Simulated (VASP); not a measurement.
# TaTc (Pm-3m) in VASP: a series of runs

The runs below take TaTc through single point, with PBEsol.

Everything below comes from runs of VASP 6.6.1. Logs are shortened: lines on timing, memory, paths and dates and some standing lists are left out, and cuts for length are marked.

### 1 The structure

The structure is cubic, space group Pm-3m (No. 221). Conventional cell: a = 3.152 Å, b = 3.152 Å, c = 3.152 Å, α = 90.00°, β = 90.00°, γ = 90.00°. Around Ta (site symmetry m-3m) lie 8 Tc at 2.73 Å. Tc (site symmetry m-3m) has 8 Ta at 2.73 Å as nearest neighbours.

### 2 Single point, PBEsol

Contents of INCAR:

```
PREC = Accurate
ENCUT = 520
EDIFF = 1E-6
ISMEAR = -1
SIGMA = 0.1
LREAL = F
LASPH = T
NELM = 80
ALGO = Normal
ISIF = 2
LWAVE = F
LCHARG = F
GGA = PS
NBANDS = 19
```

Contents of KPOINTS:

```
regular mesh
0
Gamma
  9 9 9
```

Contents of POSCAR:

```
TaTc
1.0
    3.1520240437      0.0000000000      0.0000000000
    0.0000000000      3.1520240437      0.0000000000
    0.0000000000      0.0000000000      3.1520240437
Ta Tc
1 1
Direct
    0.0000000000      0.0000000000      0.0000000000
    0.5000000000      0.5000000000      0.5000000000
```

Potentials or basis: VASP PAW PBE potentials, release 64 (Ta_pv, Tc_pv).

The run is started by

```
cat potpaw_PBE.64/Ta_pv/POTCAR potpaw_PBE.64/Tc_pv/POTCAR > POTCAR
mpirun -np 1 vasp_std > vasp.out
```

OUTCAR:

```text
PREC = Accurate
   ENCUT = 520
   EDIFF = 1E-6
   ISMEAR = -1
   LREAL = F
   LASPH = T
   NELM = 80
   ISIF = 2
   GGA = PS

 ion  position               nearest neighbor table
   1  0.000  0.000  0.000-   2 2.73   2 2.73   2 2.73   2 2.73   2 2.73   2 2.73   2 2.73   2 2.73

   2  0.500  0.500  0.500-   1 2.73   1 2.73   1 2.73   1 2.73   1 2.73   1 2.73   1 2.73   1 2.73

  LATTYP: Found a simple cubic cell.
 ALAT       =     3.1520240437

  Lattice vectors:

 A1 = (   3.1520240437,   0.0000000000,   0.0000000000)
 A2 = (   0.0000000000,   3.1520240437,   0.0000000000)
 A3 = (   0.0000000000,   0.0000000000,   3.1520240437)

Analysis of symmetry for initial positions (statically):
=====================================================================
 Subroutine PRICEL returns:
 Original cell was already a primitive cell.

 Routine SETGRP: Setting up the symmetry group for a
 simple cubic supercell.

 Subroutine GETGRP returns: Found 48 space group operations
 (whereof 48 operations were pure point group operations)
 out of a pool of 48 trial point group operations.

The static configuration has the point symmetry O_h .

Analysis of symmetry for dynamics (positions and initial velocities):
=====================================================================
 Subroutine PRICEL returns:
 Original cell was already a primitive cell.

 Routine SETGRP: Setting up the symmetry group for a
 simple cubic supercell.

 Subroutine GETGRP returns: Found 48 space group operations
 (whereof 48 operations were pure point group operations)
 out of a pool of 48 trial point group operations.

The dynamic configuration has the point symmetry O_h .

 Subroutine INISYM returns: Found 48 space group operations
 (whereof 48 operations are pure point group operations),
 and found     1 'primitive' translations

----------------------------------------------------------------------------------------

                                     Primitive cell

  volume of cell :      31.3162

  direct lattice vectors                    reciprocal lattice vectors
     3.152024044  0.000000000  0.000000000     0.317256463  0.000000000  0.000000000
     0.000000000  3.152024044  0.000000000     0.000000000  0.317256463  0.000000000
     0.000000000  0.000000000  3.152024044     0.000000000  0.000000000  0.317256463

  length of vectors
     3.152024044  3.152024044  3.152024044     0.317256463  0.317256463  0.317256463

  position of ions in fractional coordinates (direct lattice)
     0.000000000  0.000000000  0.000000000
     0.500000000  0.500000000  0.500000000

  ion indices of the primitive-cell ions
   primitive index   ion index
                 1           1
                 2           2

----------------------------------------------------------------------------------------

 KPOINTS: regular mesh

Automatic generation of k-mesh.
 Grid dimensions read from file:
 generate k-points for:    9    9    9

 Generating k-lattice:

  Cartesian coordinates                     Fractional coordinates (reciprocal lattice)
     0.035250718  0.000000000  0.000000000     0.111111111  0.000000000  0.000000000
     0.000000000  0.035250718  0.000000000     0.000000000  0.111111111  0.000000000
     0.000000000  0.000000000  0.035250718     0.000000000  0.000000000  0.111111111

  Length of vectors
     0.035250718  0.035250718  0.035250718

  Shift w.r.t. Gamma in fractional coordinates (k-lattice)
     0.000000000  0.000000000  0.000000000

 Subroutine IBZKPT returns following result:
 ===========================================

 Found     35 irreducible k-points:

 Following reciprocal coordinates:
            Coordinates               Weight
  0.000000  0.000000  0.000000      1.000000
  0.111111  0.000000  0.000000      6.000000
  0.222222  0.000000  0.000000      6.000000
  0.333333  0.000000  0.000000      6.000000
  0.444444  0.000000  0.000000      6.000000
  0.111111  0.111111  0.000000     12.000000
[... 16 lines left out ...]
  0.333333  0.333333  0.111111     24.000000
  0.444444  0.333333  0.111111     48.000000
 [... further k-points ...]
   k-points           NKPTS =     35   k-points in BZ     NKDIM =     35   number of bands    NBANDS=     19
   number of dos      NEDOS =    301   number of ions     NIONS =      2
   total plane-waves  NPLWV =  13824
   dimension x,y,z NGX =    24 NGY =   24 NGZ =   24
   dimension x,y,z NGXF=    48 NGYF=   48 NGZF=   48
   ions per type =               1   1
   NGX,Y,Z   is equivalent  to a cutoff of  12.66, 12.66, 12.66 a.u.
   NGXF,Y,Z  is equivalent  to a cutoff of  25.32, 25.32, 25.32 a.u.
 SYSTEM =  unknown system
   PREC   = accura    normal or accurate (medium, high low for compatibility)
   ISTART =      0    job   : 0-new  1-cont  2-samecut
   ICHARG =      2    charge: 1-file 2-atom 10-const
   ISPIN  =      1    spin polarized calculation?
   LNONCOLLINEAR =      F non collinear calculations
   LSORBIT =      F    spin-orbit coupling
   LASPH  =      T    aspherical Exc in radial PAW
   ENCUT  =  520.0 eV  38.22 Ry    6.18 a.u.   5.86  5.86  5.86*2*pi/ulx,y,z
   NELM   =     80;   NELMIN=  2; NELMDL= -5     # of ELM steps
   EDIFF  = 0.1E-05   stopping-criterion for ELM
   LREAL  =      F    real-space projection
   EDIFFG = 0.1E-04   stopping-criterion for IOM
   NSW    =      0    number of steps for IOM
   IBRION =     -1    ionic relax: 0-MD 1-quasi-New 2-CG
   NFREE  =      0    steps in history (QN), initial steepest desc. (CG)
   ISIF   =      2    stress and relaxation
   ISYM   =      2    0-nonsym 1-usesym 2-fastsym
   POTIM  = 0.5000    time-step for ionic-motion
   TEBEG  =    0.0;   TEEND  =   0.0 temperature during run
   PSTRESS=    0.0 pullay stress
   NELECT =      24.0000    total number of electrons
   NUPDOWN=      -1.0000    fix difference up-down
   EMIN   =  10.00;   EMAX   =-10.00  energy-range for DOS
   EFERMI =   0.00;   METHOD = LEGACY
   ISMEAR =    -1;   SIGMA  =   0.10  broadening in eV -4-tet -1-fermi 0-gaus
   EFERMI_NEDOS =   21; number of points for ismear=-14 and -15
   IALGO  =     38    algorithm
   IMIX   =      4    mixing-type and parameters
     AMIX     =   0.40;   BMIX     =  1.00
     AMIX_MAG =   1.60;   BMIX_MAG =  1.00
  volume/ion in A,a.u.               =      15.66       105.67
  Fermi-wavevector in a.u.,A,eV,Ry     =   1.498151  2.831096 30.537702  2.244458
  Thomas-Fermi vector in A             =   2.609947
   LORBIT       =      0    0 simple, 1 ext, 2 COOP (PROOUT), +10 PAW based schemes
   GGA     = PS    functional components
   LHFCALC =     F    Hartree Fock is set to
   AEXX    =    0.0000 exact exchange contribution
   IVDW    =     0    specifies the selected vdW correction
   LEPSILON=     F    determine dielectric tensor
   LRPA    =     F    only Hartree local field effects (RPA)
 non-spin polarized calculation
  energy-cutoff  :      520.00
  volume of cell :       31.32
 maximum number of plane-waves:       861
 NGX is ok and might be reduce to    24
   NGX = 11   NGY = 11   NGZ = 11

 number of electron      23.9999996 magnetization

 Free energy of the ion-electron system (eV)
  ---------------------------------------------------
  ext. energy  EPLUGINS =         0.00000000
  ---------------------------------------------------
  free energy    TOTEN  =       -24.78421656 eV

  energy without entropy =      -24.76513649  energy(sigma->0) =      -24.77467653

 E-fermi :   9.4395     XC(G=0): -13.4510

 val. band max:        9.3799682742   @ k =   0.4444   0.0000   0.0000
 cond. band min:       9.4575574304   @ k =   0.4444   0.4444   0.1111
 fundamental gap:      0.0775891563
 Fermi energy:         9.4395008272

 k-point     1 :       0.0000    0.0000    0.0000
  band No.  band energies     occupation
      1     -29.3010      2.00000
      2     -29.3010      2.00000
      3     -29.3010      2.00000
      4     -24.8468      2.00000
      5     -24.8468      2.00000
      6     -24.8468      2.00000
[... 11 lines left out ...]
     18      18.3428      0.00000
     19      18.3428      0.00000

 k-point     2 :       0.1111    0.0000    0.0000
  band No.  band energies     occupation
      1     -29.3176      2.00000
      2     -29.2949      2.00000
      3     -29.2949      2.00000
      4     -24.8947      2.00000
      5     -24.8507      2.00000
      6     -24.8507      2.00000
[... 11 lines left out ...]
     18      17.5251      0.00000
     19      19.6076      0.00000

 k-point     3 :       0.2222    0.0000    0.0000
  band No.  band energies     occupation
      1     -29.3595      2.00000
      2     -29.2797      2.00000
      3     -29.2797      2.00000
      4     -25.0146      2.00000
      5     -24.8607      2.00000
      6     -24.8607      2.00000
[... 11 lines left out ...]
     18      15.9072      0.00000
     19      22.0152      0.00000

 k-point     4 :       0.3333    0.0000    0.0000
  band No.  band energies     occupation
      1     -29.4066      2.00000
      2     -29.2622      2.00000
      3     -29.2622      2.00000
      4     -25.1484      2.00000
      5     -24.8722      2.00000
      6     -24.8722      2.00000
[... 11 lines left out ...]
     18      14.6890      0.00000
     19      23.0650      0.00000

 k-point     5 :       0.4444    0.0000    0.0000
  band No.  band energies     occupation
      1     -29.4369      2.00000
      2     -29.2507      2.00000
      3     -29.2507      2.00000
      4     -25.2344      2.00000
      5     -24.8798      2.00000
      6     -24.8798      2.00000
[... 11 lines left out ...]
     18      14.4682      0.00000
     19      23.0628      0.00000
[... 334 lines left out ...]
      2     -29.3478      2.00000
      3     -29.2761      2.00000
      4     -25.1034      2.00000
      5     -24.9721      2.00000
      6     -24.8962      2.00000
[... 11 lines left out ...]
     18      17.1837      0.00000
     19      20.8403      0.00000

 k-point    22 :       0.4444    0.2222    0.1111
  band No.  band energies     occupation
      1     -29.4605      2.00000
      2     -29.3520      2.00000
      3     -29.2674      2.00000
      4     -25.1620      2.00000
      5     -24.9744      2.00000
      6     -24.8927      2.00000
[... 11 lines left out ...]
     18      15.5629      0.00000
     19      21.6579      0.00000

 k-point    23 :       0.3333    0.3333    0.1111
  band No.  band energies     occupation
      1     -29.4424      2.00000
      2     -29.4109      2.00000
      3     -29.2659      2.00000
      4     -25.0924      2.00000
      5     -25.0372      2.00000
      6     -24.8930      2.00000
[... 11 lines left out ...]
     18      17.2655      0.00000
     19      20.1429      0.00000

 k-point    24 :       0.4444    0.3333    0.1111
  band No.  band energies     occupation
      1     -29.4751      2.00000
      2     -29.4316      2.00000
      3     -29.2588      2.00000
      4     -25.1207      2.00000
      5     -25.0452      2.00000
      6     -24.8891      2.00000
[... 11 lines left out ...]
     18      16.1103      0.00000
     19      20.3864      0.00000

 [... further k-points ...]

------------------------ aborting loop because EDIFF is reached ----------------------------------------

  FORCE on cell =-STRESS in cart. coord.  units (eV):
  Direction    XX          YY          ZZ          XY          YZ          ZX
  --------------------------------------------------------------------------------------
  -------------------------------------------------------------------------------------
  Total       -0.0038547     -0.0038547     -0.0038547      0.0000000      0.0000000      0.0000000
  in kB       -0.1972092     -0.1972092     -0.1972092      0.0000000      0.0000000      0.0000000
  external PRESSURE =      -0.1972092 kB  Pullay stress =       0.0000000 kB

 VOLUME and BASIS-vectors are now :
 -----------------------------------------------------------------------------
  energy-cutoff  :      520.00
  volume of cell :       31.32
      direct lattice vectors                 reciprocal lattice vectors
     3.152024044  0.000000000  0.000000000     0.317256463  0.000000000  0.000000000
     0.000000000  3.152024044  0.000000000     0.000000000  0.317256463  0.000000000
     0.000000000  0.000000000  3.152024044     0.000000000  0.000000000  0.317256463

 POSITION                                       TOTAL-FORCE (eV/Angst)
 -----------------------------------------------------------------------------------
      0.00000      0.00000      0.00000         0.000000      0.000000      0.000000
      1.57601      1.57601      1.57601         0.000000      0.000000      0.000000
 -----------------------------------------------------------------------------------
    total drift:                                0.000000      0.000000     -0.000000

  FREE ENERGIE OF THE ION-ELECTRON SYSTEM (eV)
  ---------------------------------------------------
  free  energy   TOTEN  =       -24.7842165615 eV

  energy  without entropy=      -24.7651364896  energy(sigma->0) =      -24.77467653
```

Wall time 6.8 s (1 thread of Intel Xeon 6975P-C (Granite Rapids), shared host); peak memory 0.15 GiB.

Results:

- Free energy: -24.7842 eV
- Pressure: 0.0 GPa
- Band gap on the k mesh: none (metal or under the smearing width)

Caveat: the PAW data sets were made with another functional, which shifts forces and pressure a little. The run has no spin-orbit coupling, so splittings on Ta are missing.

### 3 Single point, PBEsol

Contents of INCAR:

```
SYSTEM = TaTc
ALGO = Normal ; EDIFF = 1E-6
ENCUT = 520 ; GGA = PS
ISIF = 2 ; ISMEAR = -1
LASPH = .TRUE. ; LCHARG = .FALSE.
LREAL = .FALSE. ; LWAVE = .FALSE.
NBANDS = 19 ; NELM = 80
PREC = Accurate ; SIGMA = 0.1
```

Contents of KPOINTS:

```
k-points
0
G
  9 9 9
  0 0 0
```

Contents of POSCAR:

```
TaTc
1.0
    3.1520240146      0.0000000000      0.0000000000
    0.0000000000      3.1520240146      0.0000000000
    0.0000000000      0.0000000000      3.1520240146
Ta Tc
1 1
Direct
    0.0000000000      0.0000000000      0.0000000000
    0.5000000000      0.5000000000      0.5000000000
```

Potentials or basis: VASP PAW PBE potentials, release 64 (Ta_pv, Tc_pv).

The run is started by

```
cat potpaw_PBE.64/Ta_pv/POTCAR potpaw_PBE.64/Tc_pv/POTCAR > POTCAR
mpirun -np 1 vasp_std > vasp.out
```

OUTCAR:

```text
SYSTEM = TaTc
   EDIFF = 1E-6
   ENCUT = 520
   GGA = PS
   ISIF = 2
   ISMEAR = -1
   LASPH = .TRUE.
   LREAL = .FALSE.
   NELM = 80
   PREC = Accurate

 ion  position               nearest neighbor table
   1  0.000  0.000  0.000-   2 2.73   2 2.73   2 2.73   2 2.73   2 2.73   2 2.73   2 2.73   2 2.73

   2  0.500  0.500  0.500-   1 2.73   1 2.73   1 2.73   1 2.73   1 2.73   1 2.73   1 2.73   1 2.73

  LATTYP: Found a simple cubic cell.
 ALAT       =     3.1520240146

  Lattice vectors:

 A1 = (   3.1520240146,   0.0000000000,   0.0000000000)
 A2 = (   0.0000000000,   3.1520240146,   0.0000000000)
 A3 = (   0.0000000000,   0.0000000000,   3.1520240146)

Analysis of symmetry for initial positions (statically):
=====================================================================
 Subroutine PRICEL returns:
 Original cell was already a primitive cell.

 Routine SETGRP: Setting up the symmetry group for a
 simple cubic supercell.

 Subroutine GETGRP returns: Found 48 space group operations
 (whereof 48 operations were pure point group operations)
 out of a pool of 48 trial point group operations.

The static configuration has the point symmetry O_h .

Analysis of symmetry for dynamics (positions and initial velocities):
=====================================================================
 Subroutine PRICEL returns:
 Original cell was already a primitive cell.

 Routine SETGRP: Setting up the symmetry group for a
 simple cubic supercell.

 Subroutine GETGRP returns: Found 48 space group operations
 (whereof 48 operations were pure point group operations)
 out of a pool of 48 trial point group operations.

The dynamic configuration has the point symmetry O_h .

 Subroutine INISYM returns: Found 48 space group operations
 (whereof 48 operations are pure point group operations),
 and found     1 'primitive' translations

[... 111 lines left out ...]
   IALGO  =     38    algorithm
   IMIX   =      4    mixing-type and parameters
     AMIX     =   0.40;   BMIX     =  1.00
     AMIX_MAG =   1.60;   BMIX_MAG =  1.00
  volume/ion in A,a.u.               =      15.66       105.67
  Fermi-wavevector in a.u.,A,eV,Ry     =   1.498151  2.831096 30.537703  2.244458
  Thomas-Fermi vector in A             =   2.609947
   LORBIT       =      0    0 simple, 1 ext, 2 COOP (PROOUT), +10 PAW based schemes
   GGA     = PS    functional components
   LHFCALC =     F    Hartree Fock is set to
   AEXX    =    0.0000 exact exchange contribution
   IVDW    =     0    specifies the selected vdW correction
   LEPSILON=     F    determine dielectric tensor
   LRPA    =     F    only Hartree local field effects (RPA)
 non-spin polarized calculation
  energy-cutoff  :      520.00
  volume of cell :       31.32
 maximum number of plane-waves:       861
 NGX is ok and might be reduce to    24
   NGX = 11   NGY = 11   NGZ = 11

 number of electron      23.9999996 magnetization

 Free energy of the ion-electron system (eV)
  ---------------------------------------------------
  ext. energy  EPLUGINS =         0.00000000
  ---------------------------------------------------
  free energy    TOTEN  =       -24.78421656 eV

  energy without entropy =      -24.76513649  energy(sigma->0) =      -24.77467653

 E-fermi :   9.4395     XC(G=0): -13.4510

 val. band max:        9.3799686211   @ k =   0.4444   0.0000   0.0000
 cond. band min:       9.4575578226   @ k =   0.4444   0.4444   0.1111
 fundamental gap:      0.0775892016
 Fermi energy:         9.4395011831

 k-point     1 :       0.0000    0.0000    0.0000
  band No.  band energies     occupation
      1     -29.3010      2.00000
      2     -29.3010      2.00000
      3     -29.3010      2.00000
      4     -24.8468      2.00000
      5     -24.8468      2.00000
      6     -24.8468      2.00000
[... 505 lines left out ...]
      6     -24.8891      2.00000
[... 11 lines left out ...]
     18      16.1103      0.00000
     19      20.3864      0.00000

 [... further k-points ...]

------------------------ aborting loop because EDIFF is reached ----------------------------------------

  FORCE on cell =-STRESS in cart. coord.  units (eV):
  Direction    XX          YY          ZZ          XY          YZ          ZX
  --------------------------------------------------------------------------------------
  -------------------------------------------------------------------------------------
  Total       -0.0038531     -0.0038531     -0.0038531     -0.0000000     -0.0000000      0.0000000
  in kB       -0.1971308     -0.1971308     -0.1971308     -0.0000000     -0.0000000      0.0000000
  external PRESSURE =      -0.1971308 kB  Pullay stress =       0.0000000 kB

 VOLUME and BASIS-vectors are now :
 -----------------------------------------------------------------------------
  energy-cutoff  :      520.00
  volume of cell :       31.32
      direct lattice vectors                 reciprocal lattice vectors
     3.152024015  0.000000000  0.000000000     0.317256466  0.000000000  0.000000000
     0.000000000  3.152024015  0.000000000     0.000000000  0.317256466  0.000000000
     0.000000000  0.000000000  3.152024015     0.000000000  0.000000000  0.317256466

 POSITION                                       TOTAL-FORCE (eV/Angst)
 -----------------------------------------------------------------------------------
      0.00000      0.00000      0.00000         0.000000      0.000000      0.000000
      1.57601      1.57601      1.57601         0.000000      0.000000      0.000000
 -----------------------------------------------------------------------------------
    total drift:                                0.000000      0.000000     -0.000000

  FREE ENERGIE OF THE ION-ELECTRON SYSTEM (eV)
  ---------------------------------------------------
  free  energy   TOTEN  =       -24.7842165609 eV

  energy  without entropy=      -24.7651364901  energy(sigma->0) =      -24.77467653
```

It took 6.6 s on 1 thread of Intel Xeon 6975P-C (Granite Rapids), shared host; peak memory 0.15 GiB.

What came out:

| Property | Result |
| --- | --- |
| Free energy | -24.7842 eV |
| Pressure | 0.0 GPa |
| Band gap on the k mesh | none (metal or under the smearing width) |

Caveat: the PAW data sets were made with another functional, which shifts forces and pressure a little. Spin-orbit coupling is left out, which matters for the levels of Ta.
